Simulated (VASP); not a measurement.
# SF6 in VASP: single point with PBE+D3(BJ)

Aim: the single point of SF6 with PBE+D3(BJ).

All numbers are computed with VASP 6.6.1; they aren't measurements. Logs are shortened: lines on timing, memory, paths and dates and some standing lists are left out, and cuts for length are marked.

### 1 The cell of the first run

The cell holds a molecule in a box, 7 atoms: a = 7.174 Å, b = 7.174 Å, c = 28.482 Å, α = 90.00°, β = 90.00°, γ = 120.00°.

### 2 Single point, PBE+D3(BJ)

The input, INCAR:

```
ALGO = Normal
DIPOL = 0.5 0.5 0.668
EDIFF = 1E-6
ENCUT = 520
GGA = PE
IDIPOL = 3
ISIF = 2
ISMEAR = 0
IVDW = 12
LASPH = T
LCHARG = F
LDIPOL = T
LREAL = F
LWAVE = F
NBANDS = 33
NELM = 80
PREC = Accurate
SIGMA = 0.05
```

The input, KPOINTS:

```
k-points
0
Gamma
  3 3 1
```

The input, POSCAR:

```
SF6
1.0
    7.1741418973      0.0000000000      0.0000000000
   -3.5870709486      6.2129891334      0.0000000000
    0.0000000000      0.0000000000     28.4820779128
S F
1 6
Direct
    0.6541879926      0.0696795774      0.6677781675
    0.8213028185      0.1409098562      0.7101837422
    0.4862126518     -0.0017819431      0.6252844695
    0.8000050251      0.2972690360      0.6432875359
    0.5074587200     -0.1579545680      0.6922684065
    0.5247665204      0.1641647028      0.6948359099
    0.7825967042     -0.0257283153      0.6407275436
```

Potentials or basis: VASP PAW PBE potentials, release 64 (S, F).

Launch:

```sh
$ cat potpaw_PBE.64/S/POTCAR potpaw_PBE.64/F/POTCAR > POTCAR
$ mpirun -np 1 vasp_std > vasp.out
```

OUTCAR:

```text
EDIFF = 1E-6
   ENCUT = 520
   GGA = PE
   ISIF = 2
   ISMEAR = 0
   IVDW = 12
   LASPH = T
   LREAL = F
   NELM = 80
   PREC = Accurate
 IVDW          = 12

 ion  position               nearest neighbor table
   1  0.654  0.070  0.668-   4 1.59   7 1.59   5 1.59   2 1.60   6 1.60   3 1.60
   2  0.821  0.141  0.710-   1 1.60
   3  0.486  0.998  0.625-   1 1.60
   4  0.800  0.297  0.643-   1 1.59
   5  0.507  0.842  0.692-   1 1.59
   6  0.525  0.164  0.695-   1 1.60
   7  0.783  0.974  0.641-   1 1.59

  LATTYP: Found a hexagonal cell.
 ALAT       =     7.1741418973
 C/A-ratio  =     3.9701023928

  Lattice vectors:

 A1 = (   7.1741418973,   0.0000000000,   0.0000000000)
 A2 = (  -3.5870709486,   6.2129891334,   0.0000000000)
 A3 = (   0.0000000000,   0.0000000000,  28.4820779128)

Analysis of symmetry for initial positions (statically):
=====================================================================
 Subroutine PRICEL returns:
 Original cell was already a primitive cell.

 Routine SETGRP: Setting up the symmetry group for a
 hexagonal supercell.

 Subroutine GETGRP returns: Found  1 space group operations
 (whereof  1 operations were pure point group operations)
 out of a pool of 24 trial point group operations.

The static configuration has the point symmetry C_1 .

Analysis of symmetry for dynamics (positions and initial velocities):
=====================================================================
 Subroutine PRICEL returns:
 Original cell was already a primitive cell.

 Routine SETGRP: Setting up the symmetry group for a
 hexagonal supercell.

 Subroutine GETGRP returns: Found  1 space group operations
 (whereof  1 operations were pure point group operations)
 out of a pool of 24 trial point group operations.

The dynamic configuration has the point symmetry C_1 .

 Subroutine INISYM returns: Found  1 space group operations
 (whereof  1 operations are pure point group operations),
 and found     1 'primitive' translations

----------------------------------------------------------------------------------------

                                     Primitive cell

  volume of cell :    1269.5278

  direct lattice vectors                    reciprocal lattice vectors
     7.174141897  0.000000000  0.000000000     0.139389493  0.080476561  0.000000000
    -3.587070949  6.212989133  0.000000000     0.000000000  0.160953122  0.000000000
     0.000000000  0.000000000 28.482077913     0.000000000  0.000000000  0.035109798

[... 84 lines left out ...]
   NELECT =      48.0000    total number of electrons
   NUPDOWN=      -1.0000    fix difference up-down
   EMIN   =  10.00;   EMAX   =-10.00  energy-range for DOS
   EFERMI =   0.00;   METHOD = LEGACY
   ISMEAR =     0;   SIGMA  =   0.05  broadening in eV -4-tet -1-fermi 0-gaus
   EFERMI_NEDOS =   21; number of points for ismear=-14 and -15
   IALGO  =     38    algorithm
   IMIX   =      4    mixing-type and parameters
     AMIX     =   0.40;   BMIX     =  1.00
     AMIX_MAG =   1.60;   BMIX_MAG =  1.00
  volume/ion in A,a.u.               =     181.36      1223.89
  Fermi-wavevector in a.u.,A,eV,Ry     =   0.549466  1.038341  4.107781  0.301913
  Thomas-Fermi vector in A             =   1.580609
   LORBIT       =      0    0 simple, 1 ext, 2 COOP (PROOUT), +10 PAW based schemes
   GGA     = PE    functional components
   LHFCALC =     F    Hartree Fock is set to
   AEXX    =    0.0000 exact exchange contribution
   IVDW    =    12    specifies the selected vdW correction
   LEPSILON=     F    determine dielectric tensor
   LRPA    =     F    only Hartree local field effects (RPA)
 non-spin polarized calculation
 Gauss-broadening in eV      SIGMA  =   0.05
  energy-cutoff  :      520.00
  volume of cell :     1269.53
 maximum number of plane-waves:     34323
 NGX is ok and might be reduce to    54
   NGX = 27   NGY = 27   NGZ =105

 number of electron      47.9999980 magnetization

 dipolmoment           0.000000      0.000000     -0.002063 electrons x Angstroem

 Free energy of the ion-electron system (eV)
  ---------------------------------------------------
  ext. energy  EPLUGINS =         0.00000000
  ---------------------------------------------------
  free energy    TOTEN  =       -27.06077674 eV

  energy without entropy =      -27.06077674  energy(sigma->0) =      -27.06077674

 E-fermi :  -9.4070     XC(G=0):  -0.9665

 val. band max:       -9.7424287322   @ k =   0.0000   0.0000   0.0000
 cond. band min:      -3.2863359962   @ k =   0.0000   0.0000   0.0000
 fundamental gap:      6.4560927359
 Fermi energy:        -9.4069890609

 k-point     1 :       0.0000    0.0000    0.0000
  band No.  band energies     occupation
      1     -34.8407      2.00000
      2     -31.8030      2.00000
      3     -31.7915      2.00000
      4     -31.7454      2.00000
      5     -30.5570      2.00000
      6     -30.5309      2.00000
[... 169 lines left out ...]
     32       1.7455      0.00000
     33       1.7655      0.00000

------------------------ aborting loop because EDIFF is reached ----------------------------------------

 vacuum level on the upper side and lower side of the slab       (xc-potential included)        -0.122        -0.114

 Edisp (eV)   -0.14209

 E8    (eV) :    -0.0406

  FORCE on cell =-STRESS in cart. coord.  units (eV):
  Direction    XX          YY          ZZ          XY          YZ          ZX
  --------------------------------------------------------------------------------------
  -------------------------------------------------------------------------------------
  Total      -0.11937     0.02207     0.05536    -0.04977    -0.08916    -0.13747
  in kB      -0.15065     0.02786     0.06986    -0.06281    -0.11252    -0.17349
  external pressure =       -0.02 kB  Pullay stress =        0.00 kB

 VOLUME and BASIS-vectors are now :
 -----------------------------------------------------------------------------
  energy-cutoff  :      520.00
  volume of cell :     1269.53
      direct lattice vectors                 reciprocal lattice vectors
     7.174141897  0.000000000  0.000000000     0.139389493  0.080476561  0.000000000
    -3.587070949  6.212989133  0.000000000     0.000000000  0.160953122  0.000000000
     0.000000000  0.000000000 28.482077913     0.000000000  0.000000000  0.035109798

 POSITION                                       TOTAL-FORCE (eV/Angst)
 -----------------------------------------------------------------------------------
      4.44329      0.43292     19.01971        -0.145391     -0.070139     -0.050513
      5.38669      0.87547     20.22751         0.052736      0.019764      0.082462
     -0.09252      6.20192     17.80940         0.034221      0.012784     -0.019813
      4.67302      1.84693     18.32217         0.039451      0.112495     -0.084914
      0.62010      5.23162     19.71724         0.005609     -0.123744      0.077511
      3.17588      1.01995     19.79037        -0.081536      0.067798      0.077279
      2.11968      6.05314     18.24925         0.094910     -0.018958     -0.082013
 -----------------------------------------------------------------------------------
    total drift:                                0.000310      0.000502     -0.000582

  FREE ENERGIE OF THE ION-ELECTRON SYSTEM (eV)
  ---------------------------------------------------
  free  energy   TOTEN  =       -27.2028624359 eV

  energy  without entropy=      -27.2028624359  energy(sigma->0) =      -27.20286244

 vacuum level on the upper side and lower side of the slab         0.371         0.379
```

OSZICAR:

```text
N       E                     dE             d eps       ncg     rms          rms(c)
DAV:   1     0.571268087079E+03    0.57127E+03   -0.15150E+04   410   0.955E+02
DAV:   2     0.148206692700E+03   -0.42306E+03   -0.39106E+03   554   0.203E+02
DAV:   3    -0.246063809117E+02   -0.17281E+03   -0.16472E+03   434   0.148E+02
[... 12 lines left out ...]
DAV:  16    -0.270607657500E+02   -0.13282E-04   -0.86929E-07   314   0.383E-03    0.109E-03
DAV:  17    -0.270607724086E+02   -0.66586E-05   -0.47639E-07   226   0.269E-03    0.459E-04
DAV:  18    -0.270607747403E+02   -0.23318E-05   -0.18204E-07   268   0.166E-03    0.472E-04
DAV:  19    -0.270607762105E+02   -0.14702E-05   -0.97594E-08   284   0.118E-03    0.204E-04
DAV:  20    -0.270607767357E+02   -0.52516E-06   -0.26229E-08   292   0.655E-04
   1 F= -.27202862E+02 E0= -.27202862E+02  d E =-.115440E-20
```

Run time: 9.1 min. Hardware: 1 thread of Intel Xeon Platinum 8375C at 2.90GHz (Ice Lake), shared host; peak memory 1.1 GiB.

What came out:

```
Free energy                     : -27.2029 eV
Largest force                   : 0.169 eV/Å
Gap between the frontier levels : 6.46 eV
Dispersion energy per atom      : -0.020 eV
```

Forces in eV/Å, atoms in the order of the input:
```
S   -0.145 -0.070 -0.051
F    0.053  0.020  0.082
F    0.034  0.013 -0.020
F    0.039  0.112 -0.085
F    0.006 -0.124  0.078
F   -0.082  0.068  0.077
F    0.095 -0.019 -0.082
```

Levels at points of the mesh, in eV from the valence-band top:
| k point | band 22 | band 23 | band 24 | band 25 | band 26 | band 27 |
| --- | --- | --- | --- | --- | --- | --- |
| (0.00, 0.00, 0.00) | -0.01 | 0.00 | 0.00 | 6.46 | 9.53 | 9.96 |
